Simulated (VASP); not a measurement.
# TaRu (P4/mmm) in VASP: a series of runs

The runs below take TaRu through single point, relaxation of cell and atoms, with PBEsol, LDA, PBEsol+D3(BJ).

All numbers are computed with VASP 6.6.1; they aren't measurements. Logs are shortened: lines on timing, memory, paths and dates and some standing lists are left out, and cuts for length are marked.

### Step 1. The cell of the first run

It takes space group P4/mmm (No. 123, tetragonal). Conventional cell: a = 3.028 Å, b = 3.028 Å, c = 3.381 Å, α = 90.00°, β = 90.00°, γ = 90.00°. Ta (site symmetry 4/mmm) has 8 Ru at 2.73 Å and 6 Ta at 3.03 to 3.38 Å within 3.6 Å. Ru (site symmetry 4/mmm) has 8 Ta at 2.73 Å and 6 Ru at 3.03 to 3.38 Å within 3.6 Å.

### Step 2. Single point, PBEsol

The input, INCAR:

```
SYSTEM = TaRu
ALGO = Normal ; EDIFF = 1E-6
ENCUT = 500 ; GGA = PS
GGA_COMPAT = .False. ; ISIF = 2
ISMEAR = -1 ; LASPH = .True.
LCHARG = .True. ; LELF = .True.
LREAL = .False. ; LVHAR = .True.
LWAVE = .False. ; NBANDS = 20
NELM = 120 ; PREC = Accurate
SIGMA = 0.1
```

The input, KPOINTS:

```
k-points
0
Gamma
  11 11 10
  0 0 0
```

The input, POSCAR:

```
TaRu
1.0
    3.0279304485      0.0000000000      0.0000000000
    0.0000000000      3.0279304485      0.0000000000
    0.0000000000      0.0000000000      3.3814975261
Ta Ru
1 1
Direct
    0.5000000000      0.5000000000      0.5000000000
    0.0000000000      0.0000000000      0.0000000000
```

Potentials or basis: VASP PAW PBE potentials, release 64 (Ta_pv, Ru_pv).

The run is started by

```sh
$ cat potpaw_PBE.64/Ta_pv/POTCAR potpaw_PBE.64/Ru_pv/POTCAR > POTCAR
$ mpirun -np 1 vasp_std > vasp.out
```

OUTCAR:

```text
SYSTEM = TaRu
   EDIFF = 1E-6
   ENCUT = 500
   GGA = PS
   ISIF = 2
   ISMEAR = -1
   LASPH = .True.
   LREAL = .False.
   NELM = 120
   PREC = Accurate

 ion  position               nearest neighbor table
   1  0.500  0.500  0.500-   2 2.73   2 2.73   2 2.73   2 2.73   2 2.73   2 2.73   2 2.73   2 2.73

   2  0.000  0.000  0.000-   1 2.73   1 2.73   1 2.73   1 2.73   1 2.73   1 2.73   1 2.73   1 2.73

  LATTYP: Found a simple tetragonal cell.
 ALAT       =     3.0279304485
 C/A-ratio  =     1.1167685598

  Lattice vectors:

 A1 = (   3.0279304485,   0.0000000000,   0.0000000000)
 A2 = (   0.0000000000,   3.0279304485,   0.0000000000)
 A3 = (   0.0000000000,   0.0000000000,   3.3814975261)

Analysis of symmetry for initial positions (statically):
=====================================================================
 Subroutine PRICEL returns:
 Original cell was already a primitive cell.

 Routine SETGRP: Setting up the symmetry group for a
 simple tetragonal supercell.

 Subroutine GETGRP returns: Found 16 space group operations
 (whereof 16 operations were pure point group operations)
 out of a pool of 16 trial point group operations.

The static configuration has the point symmetry D_4h.

Analysis of symmetry for dynamics (positions and initial velocities):
=====================================================================
 Subroutine PRICEL returns:
 Original cell was already a primitive cell.

 Routine SETGRP: Setting up the symmetry group for a
 simple tetragonal supercell.

 Subroutine GETGRP returns: Found 16 space group operations
 (whereof 16 operations were pure point group operations)
 out of a pool of 16 trial point group operations.

The dynamic configuration has the point symmetry D_4h.

 Subroutine INISYM returns: Found 16 space group operations
 (whereof 16 operations are pure point group operations),
 and found     1 'primitive' translations

----------------------------------------------------------------------------------------

                                     Primitive cell

  volume of cell :      31.0028

  direct lattice vectors                    reciprocal lattice vectors
     3.027930448  0.000000000  0.000000000     0.330258577  0.000000000  0.000000000
     0.000000000  3.027930448  0.000000000     0.000000000  0.330258577  0.000000000
     0.000000000  0.000000000  3.381497526     0.000000000  0.000000000  0.295726965

  length of vectors
     3.027930448  3.027930448  3.381497526     0.330258577  0.330258577  0.295726965

  position of ions in fractional coordinates (direct lattice)
     0.500000000  0.500000000  0.500000000
     0.000000000  0.000000000  0.000000000

  ion indices of the primitive-cell ions
   primitive index   ion index
                 1           1
                 2           2

----------------------------------------------------------------------------------------

 KPOINTS: k-points

Automatic generation of k-mesh.
 Grid dimensions read from file:
 generate k-points for:   11   11   10

 Generating k-lattice:

  Cartesian coordinates                     Fractional coordinates (reciprocal lattice)
     0.030023507  0.000000000  0.000000000     0.090909091  0.000000000  0.000000000
     0.000000000  0.030023507  0.000000000     0.000000000  0.090909091  0.000000000
     0.000000000  0.000000000  0.029572696     0.000000000  0.000000000  0.100000000

  Length of vectors
     0.030023507  0.030023507  0.029572696

  Shift w.r.t. Gamma in fractional coordinates (k-lattice)
     0.000000000  0.000000000  0.000000000

 Subroutine IBZKPT returns following result:
 ===========================================

 Found    126 irreducible k-points:

 Following reciprocal coordinates:
            Coordinates               Weight
  0.000000  0.000000  0.000000      1.000000
  0.090909  0.000000  0.000000      4.000000
  0.181818  0.000000  0.000000      4.000000
  0.272727  0.000000  0.000000      4.000000
  0.363636  0.000000  0.000000      4.000000
  0.454545  0.000000  0.000000      4.000000
[... 16 lines left out ...]
  0.090909  0.000000  0.100000      8.000000
  0.181818  0.000000  0.100000      8.000000
 [... further k-points ...]
   k-points           NKPTS =    126   k-points in BZ     NKDIM =    126   number of bands    NBANDS=     20
   number of dos      NEDOS =    301   number of ions     NIONS =      2
   total plane-waves  NPLWV =  16128
   dimension x,y,z NGX =    24 NGY =   24 NGZ =   28
   dimension x,y,z NGXF=    48 NGYF=   48 NGZF=   56
   ions per type =               1   1
   NGX,Y,Z   is equivalent  to a cutoff of  13.18, 13.18, 13.77 a.u.
   NGXF,Y,Z  is equivalent  to a cutoff of  26.35, 26.35, 27.53 a.u.
 SYSTEM =  TaRu
   PREC   = accura    normal or accurate (medium, high low for compatibility)
   ISTART =      0    job   : 0-new  1-cont  2-samecut
   ICHARG =      2    charge: 1-file 2-atom 10-const
   ISPIN  =      1    spin polarized calculation?
   LNONCOLLINEAR =      F non collinear calculations
   LSORBIT =      F    spin-orbit coupling
   LASPH  =      T    aspherical Exc in radial PAW
   ENCUT  =  500.0 eV  36.75 Ry    6.06 a.u.   5.52  5.52  6.17*2*pi/ulx,y,z
   NELM   =    120;   NELMIN=  2; NELMDL= -5     # of ELM steps
   EDIFF  = 0.1E-05   stopping-criterion for ELM
   LREAL  =      F    real-space projection
   EDIFFG = 0.1E-04   stopping-criterion for IOM
   NSW    =      0    number of steps for IOM
   IBRION =     -1    ionic relax: 0-MD 1-quasi-New 2-CG
   NFREE  =      0    steps in history (QN), initial steepest desc. (CG)
   ISIF   =      2    stress and relaxation
   ISYM   =      2    0-nonsym 1-usesym 2-fastsym
   POTIM  = 0.5000    time-step for ionic-motion
   TEBEG  =    0.0;   TEEND  =   0.0 temperature during run
   PSTRESS=    0.0 pullay stress
   NELECT =      25.0000    total number of electrons
   NUPDOWN=      -1.0000    fix difference up-down
   EMIN   =  10.00;   EMAX   =-10.00  energy-range for DOS
   EFERMI =   0.00;   METHOD = LEGACY
   ISMEAR =    -1;   SIGMA  =   0.10  broadening in eV -4-tet -1-fermi 0-gaus
   EFERMI_NEDOS =   21; number of points for ismear=-14 and -15
   IALGO  =     38    algorithm
   IMIX   =      4    mixing-type and parameters
     AMIX     =   0.40;   BMIX     =  1.00
     AMIX_MAG =   1.60;   BMIX_MAG =  1.00
  volume/ion in A,a.u.               =      15.50       104.61
  Fermi-wavevector in a.u.,A,eV,Ry     =   1.523776  2.879520 31.591288  2.321894
  Thomas-Fermi vector in A             =   2.632173
   LORBIT       =      0    0 simple, 1 ext, 2 COOP (PROOUT), +10 PAW based schemes
   GGA     = PS    functional components
   LHFCALC =     F    Hartree Fock is set to
   AEXX    =    0.0000 exact exchange contribution
   IVDW    =     0    specifies the selected vdW correction
   LEPSILON=     F    determine dielectric tensor
   LRPA    =     F    only Hartree local field effects (RPA)
 non-spin polarized calculation
  energy-cutoff  :      500.00
  volume of cell :       31.00
 maximum number of plane-waves:       805
 NGX is ok and might be reduce to    24
   NGX = 11   NGY = 11   NGZ = 13

 number of electron      25.0000002 magnetization

 Free energy of the ion-electron system (eV)
  ---------------------------------------------------
  ext. energy  EPLUGINS =         0.00000000
  ---------------------------------------------------
  free energy    TOTEN  =       -23.32634357 eV

  energy without entropy =      -23.25973859  energy(sigma->0) =      -23.29304108

 E-fermi :   9.4151     XC(G=0): -13.5079

 val. band max:        9.4080957674   @ k =   0.3636   0.1818   0.0000
 cond. band min:       9.4207175647   @ k =   0.4545   0.1818   0.0000
 fundamental gap:      0.0126217973
 Fermi energy:         9.4150994468

 k-point     1 :       0.0000    0.0000    0.0000
  band No.  band energies     occupation
      1     -33.5047      2.00000
      2     -33.4429      2.00000
      3     -33.4429      2.00000
      4     -25.3356      2.00000
      5     -25.1817      2.00000
      6     -25.1817      2.00000
[... 12 lines left out ...]
     19      18.9878      0.00000
     20      18.9878      0.00000

 k-point     2 :       0.0909    0.0000    0.0000
  band No.  band energies     occupation
      1     -33.5021      2.00000
      2     -33.4562      2.00000
      3     -33.4409      2.00000
      4     -25.3354      2.00000
      5     -25.2241      2.00000
      6     -25.1802      2.00000
[... 12 lines left out ...]
     19      18.3117      0.00000
     20      19.7531      0.00000

 k-point     3 :       0.1818    0.0000    0.0000
  band No.  band energies     occupation
      1     -33.4949      2.00000
      2     -33.4920      2.00000
      3     -33.4358      2.00000
      4     -25.3366      2.00000
      5     -25.3349      2.00000
      6     -25.1761      2.00000
[... 12 lines left out ...]
     19      19.2282      0.00000
     20      19.9141      0.00000

 k-point     4 :       0.2727    0.0000    0.0000
  band No.  band energies     occupation
      1     -33.5385      2.00000
      2     -33.4856      2.00000
      3     -33.4291      2.00000
      4     -25.4809      2.00000
      5     -25.3343      2.00000
      6     -25.1708      2.00000
[... 12 lines left out ...]
     19      19.9142      0.00000
     20      21.3872      0.00000

 k-point     5 :       0.3636    0.0000    0.0000
  band No.  band energies     occupation
      1     -33.5809      2.00000
      2     -33.4769      2.00000
      3     -33.4228      2.00000
      4     -25.6106      2.00000
      5     -25.3338      2.00000
      6     -25.1659      2.00000
[... 12 lines left out ...]
     19      19.9140      0.00000
     20      22.6767      0.00000
[... 353 lines left out ...]
      6     -25.2801      2.00000
[... 12 lines left out ...]
     19      19.8543      0.00000
     20      19.9114      0.00000

 k-point    22 :       0.0000    0.0000    0.1000
  band No.  band energies     occupation
      1     -33.5081      2.00000
      2     -33.4417      2.00000
      3     -33.4417      2.00000
      4     -25.3561      2.00000
      5     -25.1830      2.00000
      6     -25.1830      2.00000
[... 12 lines left out ...]
     19      19.7508      0.00000
     20      19.7508      0.00000

 k-point    23 :       0.0909    0.0000    0.1000
  band No.  band energies     occupation
      1     -33.5060      2.00000
      2     -33.4551      2.00000
      3     -33.4398      2.00000
      4     -25.3555      2.00000
      5     -25.2242      2.00000
      6     -25.1812      2.00000
[... 12 lines left out ...]
     19      19.0823      0.00000
     20      19.9148      0.00000

 k-point    24 :       0.1818    0.0000    0.1000
  band No.  band energies     occupation
      1     -33.5020      2.00000
      2     -33.4893      2.00000
      3     -33.4348      2.00000
      4     -25.3596      2.00000
      5     -25.3278      2.00000
      6     -25.1766      2.00000
[... 12 lines left out ...]
     19      18.7460      0.00000
     20      19.9155      0.00000

 [... further k-points ...]
[... 5 lines left out ...]
  --------------------------------------------------------------------------------------
  -------------------------------------------------------------------------------------
  Total        0.0362545      0.0362545      0.0383165      0.0000000      0.0000000     -0.0000000
  in kB        1.8735758      1.8735758      1.9801401      0.0000000      0.0000000     -0.0000000
  external PRESSURE =       1.9090973 kB  Pullay stress =       0.0000000 kB

 VOLUME and BASIS-vectors are now :
 -----------------------------------------------------------------------------
  energy-cutoff  :      500.00
  volume of cell :       31.00
      direct lattice vectors                 reciprocal lattice vectors
     3.027930448  0.000000000  0.000000000     0.330258577  0.000000000  0.000000000
     0.000000000  3.027930448  0.000000000     0.000000000  0.330258577  0.000000000
     0.000000000  0.000000000  3.381497526     0.000000000  0.000000000  0.295726965

 POSITION                                       TOTAL-FORCE (eV/Angst)
 -----------------------------------------------------------------------------------
      1.51397      1.51397      1.69075         0.000000      0.000000      0.000000
      0.00000      0.00000      0.00000         0.000000      0.000000      0.000000
 -----------------------------------------------------------------------------------
    total drift:                                0.000000      0.000000     -0.000000

  FREE ENERGIE OF THE ION-ELECTRON SYSTEM (eV)
  ---------------------------------------------------
  free  energy   TOTEN  =       -23.3263435738 eV

  energy  without entropy=      -23.2597385938  energy(sigma->0) =      -23.29304108
```

Wall time 90 s (1 thread of Intel Xeon 8259CL, shared host); peak memory 0.2 GiB.

Results:

| Quantity | Value |
| --- | --- |
| Free energy | -23.3263 eV |
| Pressure | 0.2 GPa |
| Band gap on the k mesh | zero (an odd number of electrons rules out a gap without spin polarisation) |

Caveat: the PAW data sets were made with another functional, which shifts forces and pressure a little; spin-orbit coupling is left out, which moves the levels of the heavy elements.

### Step 3. Relaxation of cell and atoms, PBEsol

This run uses another cell than the first one, of 15.79 Å³/atom.

The input, INCAR:

```
SYSTEM = TaRu
PREC = Accurate
ENCUT = 500
EDIFF = 1E-7
ISMEAR = -1
SIGMA = 0.1
LREAL = .FALSE.
LASPH = .TRUE.
NELM = 120
ALGO = Normal
ISIF = 3
LWAVE = .FALSE.
LCHARG = .FALSE.
GGA = PS
IBRION = 2
NSW = 80
EDIFFG = -0.02
GGA_COMPAT = .FALSE.
NELMIN = 4
```

The input, KPOINTS:

```
regular mesh
0
G
  11 11 10
  0 0 0
```

The input, POSCAR:

```
TaRu
1.0
    3.0530000000      0.0000000000      0.0000000000
    0.0000000000      3.0530000000      0.0000000000
    0.0000000000      0.0000000000      3.3890000000
Ta Ru
1 1
Direct
    0.5000000000      0.5000000000      0.5000000000
    0.0000000000      0.0000000000      0.0000000000
```

Potentials or basis: VASP PAW PBE potentials, release 64 (Ta_pv, Ru_pv).

The run is started by

```sh
$ cat potpaw_PBE.64/Ta_pv/POTCAR potpaw_PBE.64/Ru_pv/POTCAR > POTCAR
$ mpirun -np 1 vasp_std > vasp.out
```

Run time: 4.7 min. Hardware: 1 thread of Intel Xeon 8259CL, shared host; peak memory 0.2 GiB.

The run converged. Its results:

| Property | Result |
| --- | --- |
| Free energy | -23.3267 eV |
| Relaxed volume | 15.51 Å³/atom |
| Relaxed cell | a = 3.029 Å, b = 3.029 Å, c = 3.381 Å, α = 90.00°, β = 90.00°, γ = 90.00° |
| Space group after relaxing (to 0.1 Å) | P4/mmm (No. 123) |
| Energy gained by relaxing | 4.5 meV/atom |
| Ionic steps | 6 |
| Pressure after relaxing | 0.0 GPa |
| Band gap on the k mesh | zero (an odd number of electrons rules out a gap without spin polarisation) |

The path:
| step | energy change (eV) | largest force (eV/Å) | pressure (GPa) | volume (Å³) |
| --- | --- | --- | --- | --- |
| 1 | 0.0000 | 0.0000 | -4.80 | 31.59 |
| 2 | 0.0634 | 0.0000 | 15.69 | 29.47 |
| 3 | -0.0088 | 0.0000 | -0.07 | 31.03 |
| 4 | -0.0088 | 0.0000 | 0.03 | 31.02 |
| 5 | -0.0089 | 0.0000 | 0.02 | 31.02 |
| 6 | -0.0090 | 0.0000 | 0.01 | 31.02 |

Final structure:
```
Ta Ru
1.0
     3.02912    0.00000    0.00000
     0.00000    3.02912    0.00000
     0.00000    0.00000    3.38088
Ta Ru
1 1
Direct
  0.50000 0.50000 0.50000
  0.00000 0.00000 0.00000
```

Levels at points of the mesh, in eV from the Fermi level:
| k point | band 8 | band 9 | band 10 | band 11 | band 12 | band 13 | band 14 | band 15 | band 16 |
| --- | --- | --- | --- | --- | --- | --- | --- | --- | --- |
| (0.00, 0.00, 0.00) | -5.99 | -5.75 | -2.39 | -2.39 | -1.47 | 0.43 | 1.87 | 4.47 | 4.59 |
| (0.00, 0.00, 0.50) | -4.89 | -3.98 | -2.59 | -1.81 | -1.81 | -0.79 | 0.04 | 0.86 | 0.86 |

Caveat: the PAW data sets were made with another functional, which shifts forces and pressure a little; spin-orbit coupling is left out, which moves the levels of the heavy elements.

### Step 4. Relaxation of cell and atoms, LDA

This run uses another cell than the first one, of 15.79 Å³/atom.

The input, INCAR:

```
PREC     = Accurate       # precision mode
ENCUT    = 500            # plane-wave cutoff, eV
EDIFF    = 1E-7           # SCF threshold, eV
ISMEAR   = -1             # smearing method
SIGMA    = 0.1            # smearing width, eV
LREAL    = F              # projectors in reciprocal space
LASPH    = T              # aspherical terms in the spheres
NELM     = 120            # most SCF steps
ALGO     = Normal         # electronic algorithm
ISIF     = 3              # what is computed and relaxed
LWAVE    = F              # write WAVECAR
LCHARG   = F              # write CHGCAR
IBRION   = 2              # ionic algorithm
NSW      = 80             # ionic steps
EDIFFG   = -0.02          # ionic threshold
GGA_COMPAT= F            
NELMIN   = 4
```

The input, KPOINTS:

```
Automatic mesh
0
Gamma
  11 11 10
```

POSCAR is that of step 3.

Potentials or basis: VASP PAW LDA potentials, release 64 (Ta_pv, Ru_pv).

The run is started by

```sh
$ cat potpaw_LDA.64/Ta_pv/POTCAR potpaw_LDA.64/Ru_pv/POTCAR > POTCAR
$ mpirun -np 1 vasp_std > vasp.out
```

Run time: 6 min. Hardware: 1 thread of Intel Xeon 8259CL, shared host; peak memory 0.2 GiB.

The run converged. Its results:

```yaml
Free_energy: -24.0967 eV
Relaxed_volume: 15.25 Å³/atom
Relaxed_cell: a = 3.011 Å, b = 3.011 Å, c = 3.362 Å, α = 90.00°, β = 90.00°, γ = 90.00°
Space_group_after_relaxing_to_0.1_Å: P4/mmm (No. 123)
Energy_gained_by_relaxing: 17.0 meV/atom
Ionic_steps: 9
Pressure_after_relaxing: -0.1 GPa
Band_gap_on_the_k_mesh: zero (an odd number of electrons rules out a gap without spin polarisation)
```

Step by step:
```
step  energy change (eV)  largest force (eV/Å)  pressure (GPa)  volume (Å³)
   1              0.0000                0.0000           -9.47        31.59
   2              0.2768                0.0000           36.59        27.51
   3             -0.0338                0.0000           -0.42        30.53
   4             -0.0339                0.0000           -0.04        30.49
   5             -0.0339                0.0000            0.16        30.46
   6             -0.0339                0.0000           -0.36        30.52
   7             -0.0339                0.0000           -0.29        30.51
   8             -0.0340                0.0000           -0.16        30.50
   9             -0.0340                0.0000           -0.06        30.49
```

Final structure:
```xyz
2
Lattice="3.0114 0.0000 0.0000 0.0000 3.0114 0.0000 0.0000 0.0000 3.3623" Properties=species:S:1:pos:R:3 pbc="T T T"
Ta    1.5057    1.5057    1.6811
Ru    0.0000    0.0000    0.0000
```

Levels at points of the mesh, in eV from the Fermi level:
```csv
k point,band 10,band 11,band 12,band 13,band 14,band 15
"(0.00, 0.00, 0.00)",-2.45,-2.45,-1.50,0.41,1.88,4.53
"(0.00, 0.00, 0.50)",-2.68,-1.83,-1.83,-0.79,0.08,0.85
```

Caveat: spin-orbit coupling is left out, which moves the levels of the heavy elements.

[end of part 1 of 2]
